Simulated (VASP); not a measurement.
Input of a VASP 6.6.1 run:

POSCAR

```
LiGeN
1.0
    3.0124085355      0.0000000000      0.0000000000
   -1.5062042677      2.6088223183      0.0000000000
    0.0000000000      0.0000000000      9.4194590000
Li Ge N
2 2 2
Direct
    0.6666666700      0.3333333300      0.7433920000
    0.3333333300      0.6666666700      0.2433920000
    0.0000000000      0.0000000000      0.4980230000
    0.0000000000      0.0000000000      0.9980230000
    0.3333333300      0.6666666700      0.6032230000
    0.6666666700      0.3333333300      0.1032230000
```

Contents of INCAR.step1:

```
SYSTEM = LiGeN
ALGO     = Normal         ! electronic algorithm
EDIFF    = 1E-5           ! SCF threshold, eV
ENCUT    = 520            ! plane-wave cutoff, eV
GGA      = PE             ! functional
ISIF     = 2              ! what is computed and relaxed
ISMEAR   = 0              ! smearing method
KPAR     = 2            
LASPH    = .True.         ! aspherical terms in the spheres
LREAL    = .False.        ! projectors in reciprocal space
LWAVE    = .True.         ! write WAVECAR
NBANDS   = 31             ! bands
NELM     = 100            ! most SCF steps
PREC     = Accurate       ! precision mode
SIGMA    = 0.01           ! smearing width, eV
```

File INCAR.step2:

```
SYSTEM = LiGeN
ALGO     = Normal         ! electronic algorithm
EDIFF    = 1E-7           ! SCF threshold, eV
ENCUT    = 520            ! plane-wave cutoff, eV
GGA      = PE             ! functional
HFSCREEN = 0.2079         ! screening, 1/A
ISIF     = 2              ! what is computed and relaxed
ISMEAR   = 0              ! smearing method
ISTART   = 1            
KPAR     = 2            
LASPH    = .True.         ! aspherical terms in the spheres
LCHARG   = .True.         ! write CHGCAR
LHFCALC  = .True.         ! exact exchange
LREAL    = .False.        ! projectors in reciprocal space
LVHAR    = .True.       
LWAVE    = .False.        ! write WAVECAR
NBANDS   = 31             ! bands
NELM     = 100            ! most SCF steps
PREC     = Accurate       ! precision mode
PRECFOCK = Fast         
SIGMA    = 0.01           ! smearing width, eV
```

File KPOINTS:

```
k-points
0
Gamma
  6 6 2
  0 0 0
```

Potentials or basis: VASP PAW PBE potentials, release 64 (Li_sv, Ge_d, N).

The run is started by

```bash
$ cat potpaw_PBE.64/Li_sv/POTCAR potpaw_PBE.64/Ge_d/POTCAR potpaw_PBE.64/N/POTCAR > POTCAR
$ cp INCAR.step1 INCAR
$ mpirun -np 2 vasp_std > vasp.out
$ cp INCAR.step2 INCAR
$ mpirun -np 2 vasp_std > vasp.out
```

(1) What does it give for the largest force?

(2) What does it give for the band gap on the k mesh?

Answers

(1) 0.638 eV/Å.

(2) 2.23 eV (least direct gap 3.17 eV).

Caveat: the PAW data sets were made with another functional, which shifts forces and pressure a little.

Run time: the HSE06 single point behind this (6 atoms in its input) took 35 min on 2 MPI ranks of Intel Xeon Platinum 8259CL (Skylake/Cascade Lake). The host was shared with other jobs.
